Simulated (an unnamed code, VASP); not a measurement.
# Cross-check of MgTe2Pb between VASP and the unnamed code

One calculation is typed for both programs; each brings its own data sets and cutoff. How far apart do they land? The cell is invented: As first built, before any earlier steps moved the atoms (in the runner's words): it takes the MgCdTe2 structure with some of its atoms replaced by other elements, volume scaled by an estimate. It may not be a known or stable phase. The cell is taken from a series of VASP runs on this material, whose earlier steps may have relaxed, scaled or displaced it; both programs get it as it stands.

Method: plane waves, with VASP 6.6.1 beside it; band structure at r2SCAN50 with an exact-exchange share of 0.5 and band structure at PBE-EpsX with an exact-exchange share of 0.134, in the unnamed code.

## Step 1: Starting point

The structure is tetragonal, space group P-4m2 (No. 115). The conventional cell has a = 4.856 Å, b = 4.856 Å, c = 6.989 Å, α = 90.00°, β = 90.00°, γ = 90.00°. Nearest to Pb lie 4 Te at 3.16 Å. Te has 2 Mg at 2.84 Å and 2 Pb at 3.16 Å nearest. Mg has 4 Te at 2.84 Å nearest. As first built, before any earlier steps moved the atoms (in the runner's words): sites of the MgCdTe2 structure (space group 115) filled with other elements, volume scaled by an estimate. Farther neighbours and most contacts between anions are not listed.

## Step 2: unnamed code: band structure, r2SCAN50 with an exact-exchange share of 0.5

The unnamed code runs on its default PAW (the set named soft_2) files.

Levels along a path test the potential and the projectors away from the mesh points.

Contents of input.yaml:

```yaml
crystal:
  lattice:
    - [4.8556872069, 0.0, 0.0]
    - [0.0, 4.8556872069, 0.0]
    - [0.0, 0.0, 6.9888935447]
  atoms:
    - { symbol: Pb, position: [0.0, 0.0, 0.0] }
    - { symbol: Te, position: [0.0, 0.5, 0.2884569215] }
    - { symbol: Te, position: [0.5, 0.0, 0.7115430785] }
    - { symbol: Mg, position: [0.5, 0.5, 0.5] }
hamiltonian:
  xc: r2scan50
  pseudopotentials: { kind: paw }
kpoints:
  mp_grid: { grid: [3, 3, 2] }
  band_path:
    path:
      - [0.0, 0.0, 0.0]
      - [0.0, 0.4, 0.0]
      - [0.3, 0.5, 0.0]
      - [0.5, 0.5, 0.0]
      - [0.3, 0.3, 0.0]
      - [0.0, 0.0, 0.1]
      - [0.0, 0.0, 0.5]
      - [0.0, 0.4, 0.5]
      - [0.3, 0.5, 0.5]
      - [0.5, 0.5, 0.5]
      - [0.3, 0.3, 0.5]
      - [0.0, 0.5, 0.1]
      - [0.5, 0.5, 0.0]
      - [0.5, 0.5, 0.5]
    npoints: 1
scf:
  occupations: { method: gaussian, width: 0.02 }
  n_extra_bands: 8
output:
  forces: true
  stress: true
  eigenvalues: true
  write_density: true
  write_potential: true
  elf: true
  volumetric_format: npy
```

The run is started by

```console
> dft run input.yaml --threads 4 --pin off --max-ram 9216MiB --backend cpu --events-out ev --progress --plain --runs-dir out
```

Numbers of over 12 decimals in the logs are rounded to 6 here.

The log of the run:

```text
Warning: output.stress: scf.convergence.dr2_threshold = 1e-7 eV (the SCF's general default) is looser than the 4e-10 eV advised for a printed stress (1e-10 eV for each atom of the cell: 4). What an SCF threshold leaves in a stress goes as its square root, and in the free energy as the threshold itself, and one threshold admits the most on a small cell: [figures from the program's tests cut] Set scf.convergence.dr2_threshold to 4e-10 eV or tighter. The threshold is an SCF's pass mark: one that does not reach it within its budget of iterations ends unconverged, or closes short of it on a stop that the run arms, and scf.convergence.dr2_threshold's page says what that costs each kind of run
Warning: output.stress: scf.exx.energy_threshold = 1e-6 eV is looser than the 4e-8 eV advised for a stress under a hybrid functional (1e-8 eV for each atom of the cell: 4). Every SCF of the exchange loop can meet its threshold on dr2 while the loop round them stops early: no threshold on dr2 bounds what that leaves in the stress. Set scf.exx.energy_threshold to 4e-8 eV or tighter. The threshold is the loop's pass mark: a loop that does not reach it within its budget of cycles ends unconverged, and scf.exx.energy_threshold's page has the law
scf.n_extra_bands = 8 over 28 filled bands (N_el = 56.0): the run solves 36 bands
Engine: dft, aarch64-unknown-linux-gnu
Pseudopotentials: kind: paw
Pseudopotential: Pb, paw, valence charge 14, recommended cutoff 500 eV (meta_gga), Pb.paw
Pseudopotential: Te, paw, valence charge 16, recommended cutoff 500 eV (meta_gga), Te.paw
Pseudopotential: Mg, paw, valence charge 10, recommended cutoff 500 eV (meta_gga), Mg.paw
Functional definition: r2SCAN50
  parameter a = 0.5
  parameter k0 = 0.174
  parameter k1 = 0.065
  parameter a1 = 4.9479
  exchange = (1 - a)*r2scan_x(k0 = k0, k1 = k1, a1 = a1) + a*exact_x
  correlation = r2scan_c
Crystal: 4 atoms, lattice volume = 164.782 Å³
Basis set: ecut = 500 eV, 4177 PW (Γ), exchange–correlation on 144×144×216 points (64 copies of the dense FFT grid, shifted against one another)
Bands: 36, of which v1, the nominal top of the filled ones, is band 28 counted from 1 (27 counted from 0)
Symmetry: 8 space group operations
Space group: P-4m2 (ITA 115), of the structure as read, at distance tolerance 5.5e-5 Å
k-points: 6 of 18
Non-local potential: Pb, projectors of the file, l = 0: 2, l = 1: 2, l = 2: 2, l = 3: 2
Non-local potential: Te, projectors of the file, l = 0: 2, l = 1: 2, l = 2: 2, l = 3: 2
Non-local potential: Mg, projectors of the file, l = 0: 3, l = 1: 2, l = 2: 1
PAW form: soft (Blöchl's): semilocal exchange-correlation on the pseudo side does not see the compensation charge
PAW frozen core: Pb, regenerated for the run's functional, and the local potential with it (the file was generated under x = pbe(κ = 0.804, μ = 0.219515), c = pbe(β = 0.066725))
PAW frozen core: Te, regenerated for the run's functional, and the local potential with it (the file was generated under x = pbe(κ = 0.804, μ = 0.219515), c = pbe(β = 0.066725))
PAW frozen core: Mg, regenerated for the run's functional, and the local potential with it (the file was generated under x = pbe(κ = 0.804, μ = 0.219515), c = pbe(β = 0.066725))
PAW one-centre angular grid: Pb, 590 points (default); XC on 160 Gauss nodes
PAW one-centre angular grid: Te, 590 points (default); XC on 160 Gauss nodes
PAW one-centre angular grid: Mg, 302 points (default); XC on 224 Gauss nodes
Initial density: superposition of atomic densities (neutral atoms: chi_scale 0, normalization atom), corrected by the library's trained network
Initial wavefunctions: pseudopotential atomic-orbital guess
Functional: x = r2scan, c = r2scan; τ floored in thin density (d = 2e-4 eV/Å³), warm-up for x = 0.5 r2scan + 0.5 exact, c = r2scan; τ floored in thin density (d = 2e-4 eV/Å³)
SCF iter   1: F=—  HF=-27839.350206 eV  |F-HF|=—  |Δ(HF+E_count)|=         —  Δρ=4.42e-3  dr2=3.16e-2  dr2_τ=2.87e-3  ethr=1.77e-3  ⟨swp⟩=14.2  Hψ=1030  notcnv=0
preconditioner: auto → none  [insulator: Δε(μ)=1.611 eV  Ē_g=9.079 eV  σ=0.020 eV  W_gap=1.00  n_scr=36 (ndim 8)  ℏωp=12.3 eV  f_vac=0.161  D(μ)=0.00/eV (n_scr^D=0)]
SCF iter   2: F=—  HF=-27839.370798 eV  |F-HF|=—  |Δ(HF+E_count)|=   2.06e-2  Δρ=1.76e-3  dr2=5.91e-3  dr2_τ=1.39e-4  ethr=5.65e-5  ⟨swp⟩=6.2  Hψ=656  notcnv=0  defer=4
SCF iter   3: F=—  HF=-27839.372352 eV  |F-HF|=—  |Δ(HF+E_count)|=   1.55e-3  Δρ=7.99e-4  dr2=4.49e-3  dr2_τ=5.34e-5  ethr=1.06e-5  ⟨swp⟩=5.3  Hψ=596  notcnv=0  defer=2
iter 4 solved again at ethr=2.38e-7 eV; its pass at ethr=8.02e-6 eV (dr2=1.33e-4 eV) is discarded
SCF iter   4: F=-27839.371341 eV  HF=-27839.371346 eV  |F-HF|=5.27e-6  |Δ(HF+E_count)|=   1.01e-3  Δρ=3.03e-4  dr2=1.38e-4  dr2_τ=2.60e-6  ethr=2.38e-7  ⟨swp⟩=3.0  Hψ=945  notcnv=0
SCF 1 stopped early in 4 iterations: F = -27839.371341 eV  dr2 = 1.38e-4
  greatest PAW one-centre occupation: 1.000 electrons in one spin orbital (limit 2), on the Mg atom at site 3 (counted from 0), in its partial waves of l = 0
Initial density: handed on by an earlier stage of this run
Initial wavefunctions: those handed on with the density
Functional: x = 0.5 r2scan + 0.5 exact, c = r2scan; τ floored in thin density (d = 2e-4 eV/Å³)
Frozen-core exchange: fock
SCF iter   1: F=—  HF=-27834.102499 eV  |F-HF|=—  |Δ(HF+E_count)|=         —  Δρ=3.49e-3  dr2=2.77e-2  dr2_τ=3.10e-4  ethr=2.47e-6  ⟨swp⟩=9.0  Hψ=1046  notcnv=0
preconditioner: auto → none  [insulator: Δε(μ)=3.645 eV  Ē_g=12.292 eV  σ=0.020 eV  W_gap=1.00  n_scr=36 (ndim 8)  ℏωp=12.2 eV  f_vac=0.166  D(μ)=0.00/eV (n_scr^D=0)]
SCF iter   2: F=—  HF=-27834.093355 eV  |F-HF|=—  |Δ(HF+E_count)|=   9.14e-3  Δρ=1.03e-3  dr2=8.37e-3  dr2_τ=9.18e-5  ethr=2.47e-6  ⟨swp⟩=4.3  Hψ=733  notcnv=0
SCF iter   3: F=—  HF=-27834.124816 eV  |F-HF|=—  |Δ(HF+E_count)|=   3.15e-2  Δρ=1.21e-3  dr2=2.79e-3  dr2_τ=1.54e-5  ethr=2.47e-6  ⟨swp⟩=4.7  Hψ=810  notcnv=0
SCF iter   4: F=—  HF=-27834.124043 eV  |F-HF|=—  |Δ(HF+E_count)|=   7.73e-4  Δρ=2.91e-4  dr2=9.65e-4  dr2_τ=5.27e-6  ethr=2.47e-6  ⟨swp⟩=3.0  Hψ=440  notcnv=0
Mixer restart at iter 4: flushing history
[...]
SCF iter   7: F=-27834.126386 eV  HF=-27834.126390 eV  |F-HF|=4.52e-6  |Δ(HF+E_count)|=   8.90e-7  Δρ=6.28e-5  dr2=8.00e-6  dr2_τ=3.60e-7  ethr=1.05e-7  ⟨swp⟩=3.3  Hψ=443  notcnv=0  defer=1
SCF 2 stopped early in 7 iterations: F = -27834.126386 eV  dr2 = 8.00e-6
  Residual-converged pass: ⟨swp⟩=5.0  Hψ=688  notcnv=0  max |occ|·‖R‖ = 6.0e-6 eV (tolerance 6.7e-6 eV)  dr2=8.14e-6  dr2_τ=3.53e-7  dr2_onsite=7.06e-7  max |Δocc| = 0.0e0
hybrid outer 1: dexx = +4.433e-2 eV, tail = 8.11e-4 eV
Frozen-core exchange: fock
SCF iter   1: F=—  HF=-27834.126600 eV  |F-HF|=—  |Δ(HF+E_count)|=         —  Δρ=1.18e-4  dr2=3.05e-5  dr2_τ=6.07e-7  ethr=7.24e-6  ⟨swp⟩=3.5  Hψ=444  notcnv=0
preconditioner: auto → none  [insulator: Δε(μ)=3.666 eV  Ē_g=12.280 eV  σ=0.020 eV  W_gap=1.00  n_scr=36 (ndim 8)  ℏωp=12.2 eV  f_vac=0.167  D(μ)=0.00/eV (n_scr^D=0)]
SCF iter   2: F=—  HF=-27834.126610 eV  |F-HF|=—  |Δ(HF+E_count)|=   9.39e-6  Δρ=5.74e-5  dr2=6.55e-6  dr2_τ=8.89e-8  ethr=4.66e-8  ⟨swp⟩=4.2  Hψ=590  notcnv=0
SCF iter   3: F=—  HF=-27834.126609 eV  |F-HF|=—  |Δ(HF+E_count)|=   6.93e-7  Δρ=1.78e-5  dr2=2.13e-6  dr2_τ=1.31e-8  ethr=1.12e-8  ⟨swp⟩=4.2  Hψ=497  notcnv=0
SCF iter   4: F=—  HF=-27834.126609 eV  |F-HF|=—  |Δ(HF+E_count)|=   5.50e-7  Δρ=6.36e-6  dr2=1.61e-7  dr2_τ=2.17e-9  ethr=2.87e-9  ⟨swp⟩=3.5  Hψ=472  notcnv=0  defer=1
SCF iter   5: F=—  HF=-27834.126609 eV  |F-HF|=—  |Δ(HF+E_count)|=   4.87e-8  Δρ=2.27e-6  dr2=1.07e-8  dr2_τ=5.16e-10  ethr=2.44e-10  ⟨swp⟩=4.5  Hψ=547  notcnv=0  defer=1
SCF iter   6: F=—  HF=-27834.126609 eV  |F-HF|=—  |Δ(HF+E_count)|=   1.78e-9  Δρ=1.03e-6  dr2=2.30e-9  dr2_τ=1.17e-10  ethr=1.59e-11  ⟨swp⟩=4.7  Hψ=667  notcnv=0  defer=1
SCF iter   7: F=-27834.126609 eV  HF=-27834.126609 eV  |F-HF|=5.82e-11  |Δ(HF+E_count)|=  6.98e-10  Δρ=2.02e-7  dr2=8.49e-11  dr2_τ=2.04e-12  ethr=3.51e-12  ⟨swp⟩=4.5  Hψ=443  notcnv=0  defer=2
SCF 3 converged in 7 iterations: F = -27834.126609 eV  dr2 = 8.49e-11
  Residual-converged pass: ⟨swp⟩=3.7  Hψ=523  notcnv=0  max |occ|·‖R‖ = 6.2e-7 eV (tolerance 6.3e-7 eV)  dr2=8.75e-11  dr2_τ=2.53e-12  dr2_onsite=1.05e-11  max |Δocc| = 0.0e0
hybrid outer 2: dexx = +1.293e-5 eV, tail = 3.91e-7 eV, Δε = 9.50e-3 eV (about 4.35e-4 eV left of the loop's levels), ΔF = 1.05e-2 eV/Å (tail 2.57e-3)
Frozen-core exchange: fock
SCF iter   1: F=—  HF=-27834.126609 eV  |F-HF|=—  |Δ(HF+E_count)|=         —  Δρ=2.61e-6  dr2=7.92e-9  dr2_τ=4.24e-10  ethr=3.49e-9  ⟨swp⟩=6.5  Hψ=514  notcnv=0
preconditioner: auto → none  [insulator: Δε(μ)=3.664 eV  Ē_g=12.278 eV  σ=0.020 eV  W_gap=1.00  n_scr=36 (ndim 8)  ℏωp=12.2 eV  f_vac=0.167  D(μ)=0.00/eV (n_scr^D=0)]
SCF iter   2: F=-27834.126609 eV  HF=-27834.126609 eV  |F-HF|=1.11e-9  |Δ(HF+E_count)|=   9.78e-9  Δρ=1.27e-6  dr2=1.70e-9  dr2_τ=1.30e-10  ethr=1.16e-11  ⟨swp⟩=4.5  Hψ=667  notcnv=0  defer=1
SCF 4 converged in 2 iterations: F = -27834.126609 eV  dr2 = 1.70e-9
  Residual-converged pass: ⟨swp⟩=3.0  Hψ=397  notcnv=0  max |occ|·‖R‖ = 8.8e-7 eV (tolerance 9.3e-7 eV)  dr2=1.70e-9  dr2_τ=1.31e-10  dr2_onsite=4.23e-10  max |Δocc| = 0.0e0
hybrid outer 3: dexx = +1.133e-8 eV, tail = 5.73e-9 eV, Δε = 1.27e-4 eV (about 2.14e-5 eV left of the loop's levels), ΔF = 4.70e-4 eV/Å (tail 3.64e-4)
NSCF: frozen V_eff on 14 k-points
hybrid SCF converged: 3 outer / 16 inner (+4 warm-up), last move |dexx| = 1.13e-8 eV, tail = 5.73e-9 eV
Stability not checked: this state was not tested for a lower state beside it, because the functional holds exact exchange (a hybrid, or Hartree-Fock), whose exchange loop this test does not read (fock_operator; see scf.lower_state_search)
Free energy (F): -27834.126609 eV
Frozen-core exchange: fock
Harris-Foulkes:  -27834.126609 eV  (|F-HF|=1.11e-9)
Internal energy: -27834.126609 eV  (E = F + TS)
E sigma→0 (E₀):  -27834.126609 eV
Fermi energy:    5.271084 eV
--- Per-component energies (eV) ---
  E_band       = -1413.420863
  E_kinetic    = 722.035511
  E_local      = -6497.009932  (includes V_loc(G=0)·N_el)
  E_nonlocal   = -180.869675
  E_hartree    = 3180.273300
  E_xc         = -257.299688
  E_vxc        = -216.930794  (∫ρ·V_xc dr)
  E_exx        = -392.543050  (= α·E_x^exact, valence–valence)
  E_paw        = -19913.781076  (= ΣΔE_a)
  E_vpaw       = -825.515291  (= ΣTr[D̂ρ^β])
  E_aug_tail   = -0.000062  (compensation charges beyond the density's cutoff)
  E_vtau       = 9.410760  (kinetic-family band-sum trace: ∫τ·v_τ [+ j·A + Jᵃ·Aᵃ] dr)
  E_ewald      = -4495.445353
  E_core_change = 0.513415  (= ΣΔE_core)
  E_smearing   = -0.000000  (= −TS)
  E_closure    = 0.000000  (closes the sum)
  Σ components = -27834.126609   (vs F -27834.126609, Δ=0.00e0)
--- Forces (eV/Å), atoms counted from 1 ---
  atom   1  Pb     0.00000000     0.00000000    -0.00000000
  atom   2  Te     0.00000000     0.00000000    -0.08458929
  atom   3  Te     0.00000000     0.00000000     0.08458929
  atom   4  Mg    -0.00000000     0.00000000     0.00000000
  max |Σ_I F_I| component: 1.51e-16 eV/Å
--- Stress (GPa, compression-positive) ---
       -1.124114       0.000000       0.000000
        0.000000      -1.124114       0.000000
        0.000000       0.000000      -1.207795
  P = ⅓ Tr σ = -1.1520 GPa (-11.520 kbar)
--- Band table (eV; the first three rows and the last of 6) ---
  k-point 0: bands = [... 24 lower, 1.5498, 1.7447, 2.1160, 2.1160, 7.4622, 7.9760, 8.4497, 8.4497, ... 4 higher]
  k-point 1: bands = [... 24 lower, 1.1503, 1.3346, 1.3346, 3.2093, 7.1031, 8.8654, 8.9901, 9.1790, ... 4 higher]
  k-point 2: bands = [... 24 lower, 0.9071, 1.0422, 1.8410, 3.3607, 7.9099, 8.7807, 8.8415, 9.1546, ... 4 higher]
  k-point 5: bands = [... 24 lower, 0.1419, 0.9085, 1.3474, 3.4389, 7.8792, 8.7750, 9.9192, 10.2773, ... 4 higher]
```

Run time: 1.8 min. Hardware: 4 threads of Arm Neoverse V1, shared host; peak memory 2.1 GiB.

Reading the cycles: dr2 is the Hartree energy of the density residual (eV), the measure of convergence; HF is the Harris–Foulkes estimate of the energy, which meets the free energy F at convergence.

(Continued in part 2 of 2.)

[Lines on the potential files, build, host, timing and source positions are cut from VASP's logs without a mark.]

[Logs are printed without paths, hosts, clocks, repeated set-up lines and the standing remarks that a program may print on its own settings, such as how far it seeks lower states.]

[Hosts, paths, dates, database ids (printed as entryN), source tags and the programs' standing remarks are cut or masked in the printed files.]
